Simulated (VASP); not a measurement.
# NaTiO3 (Pm-3m) in VASP: notebook

The runs below take NaTiO3 through single point, relaxation of cell and atoms, with r2SCAN.

Everything below comes from runs of VASP 6.6.1. Logs are shortened: lines on timing, memory, paths and dates and some standing lists are left out, and cuts for length are marked.

### Step 1. The cell of the first run

It takes space group Pm-3m (No. 221, cubic). The conventional cell has a = 3.853 Å, b = 3.853 Å, c = 3.853 Å, α = 90.00°, β = 90.00°, γ = 90.00°. Within 3.6 Å of Na (site symmetry m-3m) lie 12 O at 2.72 Å and 8 Ti at 3.34 Å. Ti (site symmetry m-3m) has 6 O at 1.93 Å within 2.6 Å. O (site symmetry 4/mmm) has 2 Ti at 1.93 Å within 2.6 Å.

### Step 2. Single point, r2SCAN, collinear spin

The input, POSCAR:

```
NaTiO3
1.0
    3.8527388213      0.0000000000      0.0000000000
    0.0000000000      3.8527388213      0.0000000000
    0.0000000000      0.0000000000      3.8527388213
Na Ti O
1 1 3
Direct
    0.0000000000      0.0000000000      0.0000000000
    0.5000000000      0.5000000000      0.5000000000
    0.5000000000      0.5000000000      0.0000000000
    0.5000000000      0.0000000000      0.5000000000
    0.0000000000      0.5000000000      0.5000000000
```

The input, INCAR.step1:

```
ALGO     = Normal         # electronic algorithm
EDIFF    = 1E-4           # SCF threshold, eV
ENCUT    = 520            # plane-wave cutoff, eV
GGA      = PE             # functional
ISMEAR   = -1             # smearing method
ISPIN    = 2              # spin polarisation
LASPH    = True           # aspherical terms in the spheres
LCHARG   = False          # write CHGCAR
LMAXMIX  = 4              # l up to which the mixer works
LREAL    = False          # projectors in reciprocal space
LWAVE    = True           # write WAVECAR
MAGMOM   = 0 0.5 0 0 0    # initial moments
NBANDS   = 30             # bands
NELM     = 150            # most SCF steps
PREC     = Accurate       # precision mode
SIGMA    = 0.05           # smearing width, eV
```

The input, INCAR.step2:

```
ALGO     = Normal         # electronic algorithm
EDIFF    = 1E-6           # SCF threshold, eV
ENCUT    = 520            # plane-wave cutoff, eV
ISIF     = 2              # what is computed and relaxed
ISMEAR   = -1             # smearing method
ISPIN    = 2              # spin polarisation
ISTART   = 1            
LASPH    = True           # aspherical terms in the spheres
LCHARG   = False          # write CHGCAR
LMAXMIX  = 4              # l up to which the mixer works
LMIXTAU  = True         
LORBIT   = 11             # projections on sites
LREAL    = False          # projectors in reciprocal space
LWAVE    = False          # write WAVECAR
MAGMOM   = 0 0.5 0 0 0    # initial moments
METAGGA  = R2SCAN         # meta-GGA
NBANDS   = 30             # bands
NELM     = 150            # most SCF steps
PREC     = Accurate       # precision mode
SIGMA    = 0.05           # smearing width, eV
```

The input, KPOINTS:

```
k-points
0
Gamma
  5 5 5
```

Potentials or basis: VASP PAW PBE potentials, release 64 (Na_pv, Ti_sv, O).

Command:

```sh
> cat potpaw_PBE.64/Na_pv/POTCAR potpaw_PBE.64/Ti_sv/POTCAR potpaw_PBE.64/O/POTCAR > POTCAR
> cp INCAR.step1 INCAR
> mpirun -np 1 vasp_std > vasp.out
> cp INCAR.step2 INCAR
> mpirun -np 1 vasp_std > vasp.out
```

OUTCAR:

```text
EDIFF = 1E-6
   ENCUT = 520
   ISIF = 2
   ISMEAR = -1
   ISPIN = 2
   ISTART = 1
   LASPH = True
   LORBIT = 11
   LREAL = False
   METAGGA = R2SCAN
   NELM = 150
   PREC = Accurate

 ion  position               nearest neighbor table
   1  0.000  0.000  0.000-
   2  0.500  0.500  0.500-   3 1.93   4 1.93   5 1.93   3 1.93   4 1.93   5 1.93
   3  0.500  0.500  0.000-   2 1.93   2 1.93
   4  0.500  0.000  0.500-   2 1.93   2 1.93
   5  0.000  0.500  0.500-   2 1.93   2 1.93

  LATTYP: Found a simple cubic cell.
 ALAT       =     3.8527388213

  Lattice vectors:

 A1 = (   3.8527388213,   0.0000000000,   0.0000000000)
 A2 = (   0.0000000000,   3.8527388213,   0.0000000000)
 A3 = (   0.0000000000,   0.0000000000,   3.8527388213)

Analysis of symmetry for initial positions (statically):
=====================================================================
 Subroutine PRICEL returns:
 Original cell was already a primitive cell.

 Routine SETGRP: Setting up the symmetry group for a
 simple cubic supercell.

 Subroutine GETGRP returns: Found 48 space group operations
 (whereof 48 operations were pure point group operations)
 out of a pool of 48 trial point group operations.

The static configuration has the point symmetry O_h .

Analysis of symmetry for dynamics (positions and initial velocities):
=====================================================================
 Subroutine PRICEL returns:
 Original cell was already a primitive cell.

 Routine SETGRP: Setting up the symmetry group for a
 simple cubic supercell.

 Subroutine GETGRP returns: Found 48 space group operations
 (whereof 48 operations were pure point group operations)
 out of a pool of 48 trial point group operations.

The dynamic configuration has the point symmetry O_h .

Analysis of structural, dynamic, and magnetic symmetry:
=====================================================================
 Subroutine PRICEL returns:
 Original cell was already a primitive cell.

 Routine SETGRP: Setting up the symmetry group for a
 simple cubic supercell.

 Subroutine GETGRP returns: Found 48 space group operations
 (whereof 48 operations were pure point group operations)
 out of a pool of 48 trial point group operations.

The overall configuration has the point symmetry O_h .

 Subroutine INISYM returns: Found 48 space group operations
 (whereof 48 operations are pure point group operations),
 and found     1 'primitive' translations

----------------------------------------------------------------------------------------

                                     Primitive cell

  volume of cell :      57.1885

  direct lattice vectors                    reciprocal lattice vectors
     3.852738821  0.000000000  0.000000000     0.259555617  0.000000000  0.000000000
     0.000000000  3.852738821  0.000000000     0.000000000  0.259555617  0.000000000
     0.000000000  0.000000000  3.852738821     0.000000000  0.000000000  0.259555617

  length of vectors
     3.852738821  3.852738821  3.852738821     0.259555617  0.259555617  0.259555617

  position of ions in fractional coordinates (direct lattice)
     0.000000000  0.000000000  0.000000000
     0.500000000  0.500000000  0.500000000
     0.500000000  0.500000000  0.000000000
     0.500000000  0.000000000  0.500000000
     0.000000000  0.500000000  0.500000000

  ion indices of the primitive-cell ions
   primitive index   ion index
                 1           1
                 2           2
                 3           3
                 4           4
                 5           5

----------------------------------------------------------------------------------------

 KPOINTS: k-points

Automatic generation of k-mesh.
 Grid dimensions read from file:
 generate k-points for:    5    5    5

 Generating k-lattice:

  Cartesian coordinates                     Fractional coordinates (reciprocal lattice)
     0.051911123  0.000000000  0.000000000     0.200000000  0.000000000  0.000000000
     0.000000000  0.051911123  0.000000000     0.000000000  0.200000000  0.000000000
     0.000000000  0.000000000  0.051911123     0.000000000  0.000000000  0.200000000

  Length of vectors
     0.051911123  0.051911123  0.051911123

  Shift w.r.t. Gamma in fractional coordinates (k-lattice)
     0.000000000  0.000000000  0.000000000

 Subroutine IBZKPT returns following result:
 ===========================================

 Found     10 irreducible k-points:

 Following reciprocal coordinates:
            Coordinates               Weight
  0.000000  0.000000  0.000000      1.000000
  0.200000  0.000000  0.000000      6.000000
  0.400000  0.000000  0.000000      6.000000
  0.200000  0.200000  0.000000     12.000000
  0.400000  0.200000  0.000000     24.000000
  0.400000  0.400000  0.000000     12.000000
  0.200000  0.200000  0.200000      8.000000
  0.400000  0.200000  0.200000     24.000000
  0.400000  0.400000  0.200000     24.000000
  0.400000  0.400000  0.400000      8.000000
   k-points           NKPTS =     10   k-points in BZ     NKDIM =     10   number of bands    NBANDS=     30
   number of dos      NEDOS =    301   number of ions     NIONS =      5
   total plane-waves  NPLWV =  27000
   dimension x,y,z NGX =    30 NGY =   30 NGZ =   30
   dimension x,y,z NGXF=    60 NGYF=   60 NGZF=   60
   ions per type =               1   1   3
   NGX,Y,Z   is equivalent  to a cutoff of  12.95, 12.95, 12.95 a.u.
   NGXF,Y,Z  is equivalent  to a cutoff of  25.89, 25.89, 25.89 a.u.
 SYSTEM =  unknown system
   PREC   = accura    normal or accurate (medium, high low for compatibility)
   ISTART =      1    job   : 0-new  1-cont  2-samecut
   ICHARG =      0    charge: 1-file 2-atom 10-const
   ISPIN  =      2    spin polarized calculation?
   LNONCOLLINEAR =      F non collinear calculations
   LSORBIT =      F    spin-orbit coupling
   LASPH  =      T    aspherical Exc in radial PAW
   ENCUT  =  520.0 eV  38.22 Ry    6.18 a.u.   7.16  7.16  7.16*2*pi/ulx,y,z
   NELM   =    150;   NELMIN=  2; NELMDL=  0     # of ELM steps
   EDIFF  = 0.1E-05   stopping-criterion for ELM
   LREAL  =      F    real-space projection
   EDIFFG = 0.1E-04   stopping-criterion for IOM
   NSW    =      0    number of steps for IOM
   IBRION =     -1    ionic relax: 0-MD 1-quasi-New 2-CG
   NFREE  =      0    steps in history (QN), initial steepest desc. (CG)
   ISIF   =      2    stress and relaxation
   ISYM   =      2    0-nonsym 1-usesym 2-fastsym
   POTIM  = 0.5000    time-step for ionic-motion
   TEBEG  =    0.0;   TEEND  =   0.0 temperature during run
   PSTRESS=    0.0 pullay stress
   NELECT =      37.0000    total number of electrons
   NUPDOWN=      -1.0000    fix difference up-down
   EMIN   =  10.00;   EMAX   =-10.00  energy-range for DOS
   EFERMI =   0.00;   METHOD = LEGACY
   ISMEAR =    -1;   SIGMA  =   0.05  broadening in eV -4-tet -1-fermi 0-gaus
   EFERMI_NEDOS =   21; number of points for ismear=-14 and -15
   IALGO  =     38    algorithm
   IMIX   =      4    mixing-type and parameters
     AMIX     =   0.40;   BMIX     =  1.00
     AMIX_MAG =   1.60;   BMIX_MAG =  1.00
  volume/ion in A,a.u.               =      11.44        77.19
  Fermi-wavevector in a.u.,A,eV,Ry     =   1.415921  2.675704 27.277418  2.004834
  Thomas-Fermi vector in A             =   2.537310
   LORBIT       =     11    0 simple, 1 ext, 2 COOP (PROOUT), +10 PAW based schemes
   METAGGA = R2SCAN    functional components
   LHFCALC =     F    Hartree Fock is set to
   AEXX    =    0.0000 exact exchange contribution
   IVDW    =     0    specifies the selected vdW correction
   LEPSILON=     F    determine dielectric tensor
   LRPA    =     F    only Hartree local field effects (RPA)
 spin polarized calculation
  energy-cutoff  :      520.00
  volume of cell :       57.19
 maximum number of plane-waves:      1553
 NGX is ok and might be reduce to    30
   NGX = 15   NGY = 15   NGZ = 15

 number of electron      37.0000042 magnetization       0.0000008

 number of electron      37.0000042 magnetization      -0.0000007

 Free energy of the ion-electron system (eV)
  ---------------------------------------------------
  ext. energy  EPLUGINS =         0.00000000
  ---------------------------------------------------
  free energy    TOTEN  =       -46.67465787 eV

  energy without entropy =      -46.66603101  energy(sigma->0) =      -46.67034444

 E-fermi :   1.8651     XC(G=0): -11.1224

 val. band max:        1.7681587123   @ k =   0.0000   0.0000   0.0000
 cond. band min:       2.1872073459   @ k =   0.4000   0.4000   0.4000
 fundamental gap:      0.4190486336
 Fermi energy:         1.8651398407

 spin component 1

 k-point     1 :       0.0000    0.0000    0.0000
  band No.  band energies     occupation
      1     -56.1658      1.00000
      2     -31.3741      1.00000
      3     -31.3741      1.00000
      4     -31.3741      1.00000
      5     -20.0829      1.00000
      6     -20.0829      1.00000
[... 22 lines left out ...]
     29      18.7229      0.00000
     30      18.7229      0.00000
[... 265 lines left out ...]
 k-point    10 :       0.4000    0.4000    0.4000
  band No.  band energies     occupation
      1     -56.1602      1.00000
      2     -31.4546      1.00000
      3     -31.4543      1.00000
      4     -31.4543      1.00000
      5     -20.0962      1.00000
      6     -20.0946      1.00000
[... 22 lines left out ...]
     29      17.1359      0.00000
     30      17.1359      0.00000
 Fermi energy:         1.8651398407

 spin component 2

 k-point     1 :       0.0000    0.0000    0.0000
  band No.  band energies     occupation
      1     -56.1658      1.00000
      2     -31.3741      1.00000
      3     -31.3741      1.00000
      4     -31.3741      1.00000
      5     -20.0829      1.00000
      6     -20.0829      1.00000
[... 22 lines left out ...]
     29      18.7229      0.00000
     30      18.7229      0.00000
[... 266 lines left out ...]
  band No.  band energies     occupation
      1     -56.1602      1.00000
      2     -31.4546      1.00000
      3     -31.4543      1.00000
      4     -31.4543      1.00000
      5     -20.0962      1.00000
      6     -20.0946      1.00000
[... 22 lines left out ...]
     29      17.1359      0.00000
     30      17.1359      0.00000

------------------------ aborting loop because EDIFF is reached ----------------------------------------

  FORCE on cell =-STRESS in cart. coord.  units (eV):
  Direction    XX          YY          ZZ          XY          YZ          ZX
  --------------------------------------------------------------------------------------
  -------------------------------------------------------------------------------------
  Total        0.1865490      0.1865490      0.1865490      0.0000000     -0.0000000     -0.0000000
  in kB        5.2263057      5.2263057      5.2263057      0.0000000     -0.0000000     -0.0000000
  external PRESSURE =       5.2263057 kB  Pullay stress =       0.0000000 kB

 VOLUME and BASIS-vectors are now :
 -----------------------------------------------------------------------------
  energy-cutoff  :      520.00
  volume of cell :       57.19
      direct lattice vectors                 reciprocal lattice vectors
     3.852738821  0.000000000  0.000000000     0.259555617  0.000000000  0.000000000
     0.000000000  3.852738821  0.000000000     0.000000000  0.259555617  0.000000000
     0.000000000  0.000000000  3.852738821     0.000000000  0.000000000  0.259555617

 POSITION                                       TOTAL-FORCE (eV/Angst)
 -----------------------------------------------------------------------------------
      0.00000      0.00000      0.00000         0.000000      0.000000      0.000000
      1.92637      1.92637      1.92637         0.000000      0.000000      0.000000
      1.92637      1.92637      0.00000         0.000000      0.000000      0.000000
      1.92637      0.00000      1.92637         0.000000      0.000000      0.000000
      0.00000      1.92637      1.92637         0.000000      0.000000      0.000000
 -----------------------------------------------------------------------------------
    total drift:                                0.000000      0.000000     -0.000000

  FREE ENERGIE OF THE ION-ELECTRON SYSTEM (eV)
  ---------------------------------------------------
  free  energy   TOTEN  =       -46.6746578724 eV

  energy  without entropy=      -46.6660310107  energy(sigma->0) =      -46.67034444

 total charge

# of ion       s       p       d       tot
------------------------------------------
    1        0.027   5.975   0.000   6.002
    2        2.234   6.340   1.707  10.281
    3        1.584   3.433   0.000   5.017
    4        1.584   3.433   0.000   5.017
    5        1.584   3.433   0.000   5.017
--------------------------------------------------
tot          7.013  22.614   1.707  31.334

 magnetization (x)

# of ion       s       p       d       tot
------------------------------------------
    1        0.000   0.000   0.000   0.000
    2       -0.000  -0.000  -0.000  -0.000
    3        0.000   0.000   0.000   0.000
    4        0.000   0.000   0.000   0.000
    5        0.000   0.000   0.000   0.000
--------------------------------------------------
tot         -0.000   0.000  -0.000  -0.000
```

It took 4.5 min on 1 thread of Oxide Virtual Turin-like, shared host; peak memory 0.17 GiB.

Results:

| Item | Value |
| --- | --- |
| Free energy | -46.6747 eV |
| Pressure | 0.5 GPa |
| Net moment | 0.00 μB per cell |
| Valence electrons inside the program's atomic spheres | Na 6.00; Ti 10.28; O 5.02 |

Caveat: the PAW data sets were made with another functional, which shifts forces and pressure a little; semilocal functionals often make such compounds metallic where correlation or magnetic order opens a gap, which also shifts bond lengths.

### Step 3. Relaxation of cell and atoms, r2SCAN, collinear spin

This run uses another cell than the first one, of 11.89 Å³/atom.

Edit POSCAR of step 2 so:

```diff
@@ -2,5 +2,5 @@
 1.0
-    3.8527388213      0.0000000000      0.0000000000
-    0.0000000000      3.8527388213      0.0000000000
-    0.0000000000      0.0000000000      3.8527388213
+    3.9023300000      0.0000000000      0.0000000000
+    0.0000000000      3.9023300000      0.0000000000
+    0.0000000000      0.0000000000      3.9023300000
 Na Ti O
```

The input, INCAR.step1:

```
SYSTEM = NaTiO3
  ALGO = Normal
  EDIFF = 1E-4
  ENCUT = 600
  GGA = PE
  ISMEAR = -1
  ISPIN = 2
  LASPH = .True.
  LCHARG = .False.
  LMAXMIX = 4
  LREAL = .False.
  LWAVE = .True.
  MAGMOM = 0 0.5 0 0 0
  NELM = 150
  PREC = Accurate
  SIGMA = 0.05
```

The input, INCAR.step2:

```
SYSTEM = NaTiO3
  ALGO = Normal
  EDIFF = 1E-7
  EDIFFG = -0.01
  ENCUT = 600
  IBRION = 2
  ISIF = 3
  ISMEAR = -1
  ISPIN = 2
  ISTART = 1
  LASPH = .True.
  LCHARG = .False.
  LMAXMIX = 4
  LMIXTAU = .True.
  LORBIT = 11
  LREAL = .False.
  LWAVE = .False.
  MAGMOM = 0 0.5 0 0 0
  METAGGA = R2SCAN
  NELM = 150
  NSW = 80
  PREC = Accurate
  SIGMA = 0.05
```

The input, KPOINTS:

```
k-points
0
Gamma
  5 5 5
  0 0 0
```

Potentials or basis: VASP PAW PBE potentials, release 64 (Na_pv, Ti_sv, O).

Command:

```sh
> cat potpaw_PBE.64/Na_pv/POTCAR potpaw_PBE.64/Ti_sv/POTCAR potpaw_PBE.64/O/POTCAR > POTCAR
> cp INCAR.step1 INCAR
> mpirun -np 1 vasp_std > vasp.out
> cp INCAR.step2 INCAR
> mpirun -np 1 vasp_std > vasp.out
```

Wall time 5.9 min (1 thread of Oxide Virtual Turin-like, shared host); peak memory 0.2 GiB.

It converged, with:

```yaml
Free_energy: -46.6876 eV
Relaxed_volume: 11.46 Å³/atom
Relaxed_cell: a = 3.855 Å, b = 3.855 Å, c = 3.855 Å, α = 90.00°, β = 90.00°, γ = 90.00°
Space_group_after_relaxing_to_0.1_Å: Pm-3m (No. 221)
Energy_gained_by_relaxing: 7.8 meV/atom
Ionic_steps: 3
Pressure_after_relaxing: 0.0 GPa
Net_moment: 0.00 μB per cell
Valence_electrons_inside_the_program's_atomic_spheres: Na 6.00; Ti 10.28; O 5.01
```

Step by step:
| step | energy change (eV) | largest force (eV/Å) | pressure (GPa) | volume (Å³) |
| --- | --- | --- | --- | --- |
| 1 | 0.0000 | 0.0000 | -5.64 | 59.43 |
| 2 | -0.0210 | 0.0000 | 4.25 | 55.90 |
| 3 | -0.0388 | 0.0000 | 0.01 | 57.28 |

Final structure:
```yaml
crystal:
  lattice:
    - [3.85489, 0.00000, 0.00000]
    - [0.00000, 3.85489, 0.00000]
    - [0.00000, 0.00000, 3.85489]
  atoms:
    - { symbol: Na, position: [0.00000, 0.00000, 0.00000] }
    - { symbol: Ti, position: [0.50000, 0.50000, 0.50000] }
    - { symbol: O, position: [0.50000, 0.50000, 0.00000] }
    - { symbol: O, position: [0.50000, 0.00000, 0.50000] }
    - { symbol: O, position: [0.00000, 0.50000, 0.50000] }
```

Levels at points of the mesh, in eV from the Fermi level:
Spin up:
```
           k point  band 16  band 17  band 18  band 19  band 20  band 21  band 22
(0.00, 0.00, 0.00)    -0.61    -0.10    -0.10    -0.10     3.16     3.16     3.16
```
Spin down:
```
           k point  band 15  band 16  band 17  band 18  band 19  band 20  band 21  band 22
(0.00, 0.00, 0.00)    -0.61    -0.61    -0.10    -0.10    -0.10     3.16     3.16     3.16
```

Caveat: the PAW data sets were made with another functional, which shifts forces and pressure a little; semilocal functionals often make such compounds metallic where correlation or magnetic order opens a gap, which also shifts bond lengths.
